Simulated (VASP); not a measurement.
# SrTl (Pm-3m) in VASP: further runs

The runs below take SrTl through single point, relaxation of cell and atoms, with r2SCAN+D3(BJ).

All numbers are computed with VASP 6.6.1; they aren't measurements. Logs are shortened: lines on timing, memory, paths and dates and some standing lists are left out, and cuts for length are marked.

## (1) The cell of the first run

The structure is cubic, space group Pm-3m (No. 221). The conventional cell has a = 4.032 Å, b = 4.032 Å, c = 4.032 Å, α = 90.00°, β = 90.00°, γ = 90.00°. Within 4.6 Å of Sr (site symmetry m-3m) lie 8 Tl at 3.49 Å and 6 Sr at 4.03 Å. Within 4.6 Å of Tl (site symmetry m-3m) lie 8 Sr at 3.49 Å and 6 Tl at 4.03 Å.

## (2) Single point, r2SCAN+D3(BJ)

POSCAR

```
SrTl
1.0
    4.0320000000      0.0000000000      0.0000000000
    0.0000000000      4.0320000000      0.0000000000
    0.0000000000      0.0000000000      4.0320000000
Sr Tl
1 1
Direct
    0.0000000000      0.0000000000      0.0000000000
    0.5000000000      0.5000000000      0.5000000000
```

INCAR.step1

```
SYSTEM = SrTl
  PREC = Accurate
  ENCUT = 520
  ISMEAR = -1
  SIGMA = 0.05
  LREAL = .False.
  LASPH = .True.
  NELM = 60
  NBANDS = 18
  GGA = PE
  ALGO = Normal
  EDIFF = 1E-4
  LWAVE = .True.
  LCHARG = .False.
```

INCAR.step2

```
SYSTEM = SrTl
  PREC = Accurate
  ENCUT = 520
  EDIFF = 1E-7
  ISMEAR = -1
  SIGMA = 0.05
  LREAL = .False.
  LASPH = .True.
  NELM = 60
  ALGO = Normal
  ISIF = 2
  LWAVE = .False.
  LCHARG = .False.
  METAGGA = R2SCAN
  LMIXTAU = .True.
  IVDW = 12
  VDW_S6 = 1.0
  VDW_S8 = 0.78981345
  VDW_A1 = 0.49484001
  VDW_A2 = 5.73083694
  NBANDS = 18
  ISTART = 1
```

KPOINTS

```
regular mesh
0
Gamma
  8 8 8
  0 0 0
```

Potentials or basis: VASP PAW PBE potentials, release 64 (Sr_sv, Tl_d).

Started as:

```bash
$ cat potpaw_PBE.64/Sr_sv/POTCAR potpaw_PBE.64/Tl_d/POTCAR > POTCAR
$ cp INCAR.step1 INCAR
$ mpirun -np 1 vasp_std > vasp.out
$ cp INCAR.step2 INCAR
$ mpirun -np 1 vasp_std > vasp.out
```

OUTCAR:

```text
SYSTEM = SrTl
   PREC = Accurate
   ENCUT = 520
   EDIFF = 1E-7
   ISMEAR = -1
   LREAL = .False.
   LASPH = .True.
   NELM = 60
   ISIF = 2
   METAGGA = R2SCAN
   IVDW = 12
   ISTART = 1
 IVDW          = 12

 ion  position               nearest neighbor table
   1  0.000  0.000  0.000-   2 3.49   2 3.49   2 3.49   2 3.49   2 3.49   2 3.49   2 3.49   2 3.49

   2  0.500  0.500  0.500-   1 3.49   1 3.49   1 3.49   1 3.49   1 3.49   1 3.49   1 3.49   1 3.49

  LATTYP: Found a simple cubic cell.
 ALAT       =     4.0320000000

  Lattice vectors:

 A1 = (   4.0320000000,   0.0000000000,   0.0000000000)
 A2 = (   0.0000000000,   4.0320000000,   0.0000000000)
 A3 = (   0.0000000000,   0.0000000000,   4.0320000000)

Analysis of symmetry for initial positions (statically):
=====================================================================
 Subroutine PRICEL returns:
 Original cell was already a primitive cell.

 Routine SETGRP: Setting up the symmetry group for a
 simple cubic supercell.

 Subroutine GETGRP returns: Found 48 space group operations
 (whereof 48 operations were pure point group operations)
 out of a pool of 48 trial point group operations.

The static configuration has the point symmetry O_h .

Analysis of symmetry for dynamics (positions and initial velocities):
=====================================================================
 Subroutine PRICEL returns:
 Original cell was already a primitive cell.

 Routine SETGRP: Setting up the symmetry group for a
 simple cubic supercell.

 Subroutine GETGRP returns: Found 48 space group operations
 (whereof 48 operations were pure point group operations)
 out of a pool of 48 trial point group operations.

The dynamic configuration has the point symmetry O_h .

 Subroutine INISYM returns: Found 48 space group operations
 (whereof 48 operations are pure point group operations),
 and found     1 'primitive' translations

----------------------------------------------------------------------------------------

                                     Primitive cell

  volume of cell :      65.5483

  direct lattice vectors                    reciprocal lattice vectors
     4.032000000  0.000000000  0.000000000     0.248015873  0.000000000  0.000000000
     0.000000000  4.032000000  0.000000000     0.000000000  0.248015873  0.000000000
     0.000000000  0.000000000  4.032000000     0.000000000  0.000000000  0.248015873

  length of vectors
     4.032000000  4.032000000  4.032000000     0.248015873  0.248015873  0.248015873

  position of ions in fractional coordinates (direct lattice)
     0.000000000  0.000000000  0.000000000
     0.500000000  0.500000000  0.500000000

  ion indices of the primitive-cell ions
   primitive index   ion index
                 1           1
                 2           2

----------------------------------------------------------------------------------------

 KPOINTS: regular mesh

Automatic generation of k-mesh.
 Grid dimensions read from file:
 generate k-points for:    8    8    8

 Generating k-lattice:

  Cartesian coordinates                     Fractional coordinates (reciprocal lattice)
     0.031001984  0.000000000  0.000000000     0.125000000  0.000000000  0.000000000
     0.000000000  0.031001984  0.000000000     0.000000000  0.125000000  0.000000000
     0.000000000  0.000000000  0.031001984     0.000000000  0.000000000  0.125000000

  Length of vectors
     0.031001984  0.031001984  0.031001984

  Shift w.r.t. Gamma in fractional coordinates (k-lattice)
     0.000000000  0.000000000  0.000000000

 Subroutine IBZKPT returns following result:
 ===========================================

 Found     35 irreducible k-points:

 Following reciprocal coordinates:
            Coordinates               Weight
  0.000000  0.000000  0.000000      1.000000
  0.125000  0.000000  0.000000      6.000000
  0.250000  0.000000  0.000000      6.000000
  0.375000  0.000000  0.000000      6.000000
  0.500000  0.000000  0.000000      3.000000
  0.125000  0.125000  0.000000     12.000000
[... 16 lines left out ...]
  0.375000  0.375000  0.125000     24.000000
  0.500000  0.375000  0.125000     24.000000
 [... further k-points ...]
   k-points           NKPTS =     35   k-points in BZ     NKDIM =     35   number of bands    NBANDS=     18
   number of dos      NEDOS =    301   number of ions     NIONS =      2
   total plane-waves  NPLWV =  27000
   dimension x,y,z NGX =    30 NGY =   30 NGZ =   30
   dimension x,y,z NGXF=    60 NGYF=   60 NGZF=   60
   ions per type =               1   1
   NGX,Y,Z   is equivalent  to a cutoff of  12.37, 12.37, 12.37 a.u.
   NGXF,Y,Z  is equivalent  to a cutoff of  24.74, 24.74, 24.74 a.u.
 SYSTEM =  SrTl
   PREC   = accura    normal or accurate (medium, high low for compatibility)
   ISTART =      1    job   : 0-new  1-cont  2-samecut
   ICHARG =      0    charge: 1-file 2-atom 10-const
   ISPIN  =      1    spin polarized calculation?
   LNONCOLLINEAR =      F non collinear calculations
   LSORBIT =      F    spin-orbit coupling
   LASPH  =      T    aspherical Exc in radial PAW
   ENCUT  =  520.0 eV  38.22 Ry    6.18 a.u.   7.50  7.50  7.50*2*pi/ulx,y,z
   NELM   =     60;   NELMIN=  2; NELMDL=  0     # of ELM steps
   EDIFF  = 0.1E-06   stopping-criterion for ELM
   LREAL  =      F    real-space projection
   EDIFFG = 0.1E-05   stopping-criterion for IOM
   NSW    =      0    number of steps for IOM
   IBRION =     -1    ionic relax: 0-MD 1-quasi-New 2-CG
   NFREE  =      0    steps in history (QN), initial steepest desc. (CG)
   ISIF   =      2    stress and relaxation
   ISYM   =      2    0-nonsym 1-usesym 2-fastsym
   POTIM  = 0.5000    time-step for ionic-motion
   TEBEG  =    0.0;   TEEND  =   0.0 temperature during run
   PSTRESS=    0.0 pullay stress
   NELECT =      23.0000    total number of electrons
   NUPDOWN=      -1.0000    fix difference up-down
   EMIN   =  10.00;   EMAX   =-10.00  energy-range for DOS
   EFERMI =   0.00;   METHOD = LEGACY
   ISMEAR =    -1;   SIGMA  =   0.05  broadening in eV -4-tet -1-fermi 0-gaus
   EFERMI_NEDOS =   21; number of points for ismear=-14 and -15
   IALGO  =     38    algorithm
   IMIX   =      4    mixing-type and parameters
     AMIX     =   0.40;   BMIX     =  1.00
     AMIX_MAG =   1.60;   BMIX_MAG =  1.00
  volume/ion in A,a.u.               =      32.77       221.17
  Fermi-wavevector in a.u.,A,eV,Ry     =   1.154685  2.182039 18.140618  1.333298
  Thomas-Fermi vector in A             =   2.291320
   LORBIT       =      0    0 simple, 1 ext, 2 COOP (PROOUT), +10 PAW based schemes
   METAGGA = R2SCAN    functional components
   LHFCALC =     F    Hartree Fock is set to
   AEXX    =    0.0000 exact exchange contribution
   IVDW    =    12    specifies the selected vdW correction
   LEPSILON=     F    determine dielectric tensor
   LRPA    =     F    only Hartree local field effects (RPA)
 non-spin polarized calculation
  energy-cutoff  :      520.00
  volume of cell :       65.55
 maximum number of plane-waves:      1791
 NGX is ok and might be reduce to    30
   NGX = 15   NGY = 15   NGZ = 15

 number of electron      23.0000007 magnetization

 Free energy of the ion-electron system (eV)
  ---------------------------------------------------
  ext. energy  EPLUGINS =         0.00000000
  ---------------------------------------------------
  free energy    TOTEN  =       -69.31543139 eV

  energy without entropy =      -69.30313570  energy(sigma->0) =      -69.30928354

 E-fermi :   4.4427     XC(G=0):  -9.9113

 val. band max:        4.3440278119   @ k =   0.2500   0.2500   0.0000
 cond. band min:       4.4890823168   @ k =   0.3750   0.2500   0.1250
 fundamental gap:      0.1450545049
 Fermi energy:         4.4426725890

 k-point     1 :       0.0000    0.0000    0.0000
  band No.  band energies     occupation
      1     -32.8337      2.00000
      2     -14.1677      2.00000
      3     -14.1677      2.00000
      4     -14.1677      2.00000
      5      -7.4997      2.00000
      6      -7.4997      2.00000
[... 10 lines left out ...]
     17       9.9223      0.00000
     18       9.9223      0.00000

 k-point     2 :       0.1250    0.0000    0.0000
  band No.  band energies     occupation
      1     -32.8321      2.00000
      2     -14.2014      2.00000
      3     -14.1658      2.00000
      4     -14.1658      2.00000
      5      -7.4970      2.00000
      6      -7.4740      2.00000
[... 10 lines left out ...]
     17      10.2744      0.00000
     18      10.2744      0.00000

 k-point     3 :       0.2500    0.0000    0.0000
  band No.  band energies     occupation
      1     -32.8281      2.00000
      2     -14.2812      2.00000
      3     -14.1611      2.00000
      4     -14.1611      2.00000
      5      -7.4906      2.00000
      6      -7.4123      2.00000
[... 10 lines left out ...]
     17      11.1113      0.00000
     18      11.1113      0.00000

 k-point     4 :       0.3750    0.0000    0.0000
  band No.  band energies     occupation
      1     -32.8242      2.00000
      2     -14.3592      2.00000
      3     -14.1564      2.00000
      4     -14.1564      2.00000
      5      -7.4842      2.00000
      6      -7.3895      2.00000
[... 375 lines left out ...]
      4     -14.1701      2.00000
      5      -7.4507      2.00000
      6      -7.4112      2.00000
[... 10 lines left out ...]
     17      10.8580      0.00000
     18      11.7776      0.00000

 k-point    23 :       0.3750    0.3750    0.1250
  band No.  band energies     occupation
      1     -32.8136      2.00000
      2     -14.3216      2.00000
      3     -14.3141      2.00000
      4     -14.1650      2.00000
      5      -7.4660      2.00000
      6      -7.4173      2.00000
[... 10 lines left out ...]
     17      10.6958      0.00000
     18      11.1868      0.00000

 k-point    24 :       0.5000    0.3750    0.1250
  band No.  band energies     occupation
      1     -32.8121      2.00000
      2     -14.3454      2.00000
      3     -14.3118      2.00000
      4     -14.1615      2.00000
      5      -7.4769      2.00000
      6      -7.4206      2.00000
[... 10 lines left out ...]
     17      10.8906      0.00000
     18      11.5663      0.00000

 [... further k-points ...]

------------------------ aborting loop because EDIFF is reached ----------------------------------------

 Edisp (eV)   -0.29686

 E8    (eV) :    -0.1317

  FORCE on cell =-STRESS in cart. coord.  units (eV):
  Direction    XX          YY          ZZ          XY          YZ          ZX
  --------------------------------------------------------------------------------------
  -------------------------------------------------------------------------------------
  Total       0.00713     0.00713     0.00713    -0.00000    -0.00000     0.00000
  in kB       0.17435     0.17435     0.17435    -0.00000    -0.00000     0.00000
  external pressure =        0.17 kB  Pullay stress =        0.00 kB

 VOLUME and BASIS-vectors are now :
 -----------------------------------------------------------------------------
  energy-cutoff  :      520.00
  volume of cell :       65.55
      direct lattice vectors                 reciprocal lattice vectors
     4.032000000  0.000000000  0.000000000     0.248015873  0.000000000  0.000000000
     0.000000000  4.032000000  0.000000000     0.000000000  0.248015873  0.000000000
     0.000000000  0.000000000  4.032000000     0.000000000  0.000000000  0.248015873

 POSITION                                       TOTAL-FORCE (eV/Angst)
 -----------------------------------------------------------------------------------
      0.00000      0.00000      0.00000         0.000000      0.000000      0.000000
      2.01600      2.01600      2.01600         0.000000      0.000000      0.000000
 -----------------------------------------------------------------------------------
    total drift:                                0.000000      0.000000      0.000000

  FREE ENERGIE OF THE ION-ELECTRON SYSTEM (eV)
  ---------------------------------------------------
  free  energy   TOTEN  =       -69.6122955648 eV

  energy  without entropy=      -69.5999998736  energy(sigma->0) =      -69.60614772
```

Run time: 1.7 min. Hardware: 1 thread of Oxide Virtual Turin-like, shared host; peak memory 0.17 GiB.

Results:

* Free energy: -69.6123 eV
* Pressure: 0.0 GPa
* Band gap on the k mesh: zero (an odd number of electrons rules out a gap without spin polarisation)
* Dispersion energy per atom: -0.148 eV

Caveat: the PAW data sets were made with another functional, which shifts forces and pressure a little; spin-orbit coupling is left out, which moves the levels of the heavy elements.

## (3) Relaxation of cell and atoms, r2SCAN+D3(BJ)

POSCAR is that of step 2.

INCAR.step1

```
SYSTEM = SrTl
  ALGO = Normal
  EDIFF = 1E-4
  ENCUT = 600
  GGA = PE
  ISMEAR = -1
  LASPH = .TRUE.
  LCHARG = .FALSE.
  LREAL = .FALSE.
  LWAVE = .TRUE.
  NELM = 60
  PREC = Accurate
  SIGMA = 0.05
```

INCAR.step2

```
SYSTEM = SrTl
  ALGO = Normal
  EDIFF = 1E-7
  EDIFFG = -0.005
  ENCUT = 600
  IBRION = 2
  ISIF = 3
  ISMEAR = -1
  ISTART = 1
  IVDW = 12
  LASPH = .TRUE.
  LCHARG = .FALSE.
  LMIXTAU = .TRUE.
  LREAL = .FALSE.
  LWAVE = .FALSE.
  METAGGA = R2SCAN
  NELM = 60
  NSW = 100
  PREC = Accurate
  SIGMA = 0.05
  VDW_A1 = 0.49484001
  VDW_A2 = 5.73083694
  VDW_S6 = 1.0
  VDW_S8 = 0.78981345
```

KPOINTS

```
k-points
0
G
  8 8 8
  0 0 0
```

Potentials or basis: VASP PAW PBE potentials, release 64 (Sr_sv, Tl_d).

Started as:

```bash
$ cat potpaw_PBE.64/Sr_sv/POTCAR potpaw_PBE.64/Tl_d/POTCAR > POTCAR
$ cp INCAR.step1 INCAR
$ mpirun -np 1 vasp_std > vasp.out
$ cp INCAR.step2 INCAR
$ mpirun -np 1 vasp_std > vasp.out
```

Run time: 2 min. Hardware: 1 thread of Oxide Virtual Turin-like, shared host; peak memory 0.2 GiB.

The run converged. Its results:

```yaml
Free_energy: -69.6122 eV
Relaxed_volume: 32.82 Å³/atom
Relaxed_cell: a = 4.034 Å, b = 4.034 Å, c = 4.034 Å, α = 90.00°, β = 90.00°, γ = 90.00°
Space_group_after_relaxing_to_0.1_Å: Pm-3m (No. 221)
Energy_gained_by_relaxing: 0.0 meV/atom
Ionic_steps: 2
Pressure_after_relaxing: 0.0 GPa
Band_gap_on_the_k_mesh: zero (an odd number of electrons rules out a gap without spin polarisation)
Dispersion_energy_per_atom: -0.148 eV
```

Final structure:
```
Sr Tl
1.0
     4.03385    0.00000    0.00000
     0.00000    4.03385    0.00000
     0.00000    0.00000    4.03385
Sr Tl
1 1
Direct
  0.00000 0.00000 0.00000
  0.50000 0.50000 0.50000
```

Levels at points of the mesh, in eV from the Fermi level:
| k point | band 8 | band 9 | band 10 | band 11 | band 12 | band 13 | band 14 | band 15 |
| --- | --- | --- | --- | --- | --- | --- | --- | --- |
| (0.00, 0.00, 0.00) | -11.81 | -11.81 | -8.31 | 1.52 | 1.52 | 3.01 | 3.01 | 3.01 |
| (0.50, 0.00, 0.00) | -11.80 | -11.77 | -6.75 | -3.03 | 1.78 | 1.78 | 1.97 | 5.48 |
| (0.50, 0.50, 0.00) | -11.86 | -11.66 | -6.26 | -0.96 | -0.96 | 1.36 | 4.07 | 4.07 |
| (0.50, 0.50, 0.50) | -11.66 | -11.66 | -4.88 | -1.56 | -1.56 | -1.56 | 4.84 | 4.84 |

Caveat: the PAW data sets were made with another functional, which shifts forces and pressure a little; spin-orbit coupling is left out, which moves the levels of the heavy elements.

The gap in the log of VASP goes by the Fermi energy; the results here count the filled bands.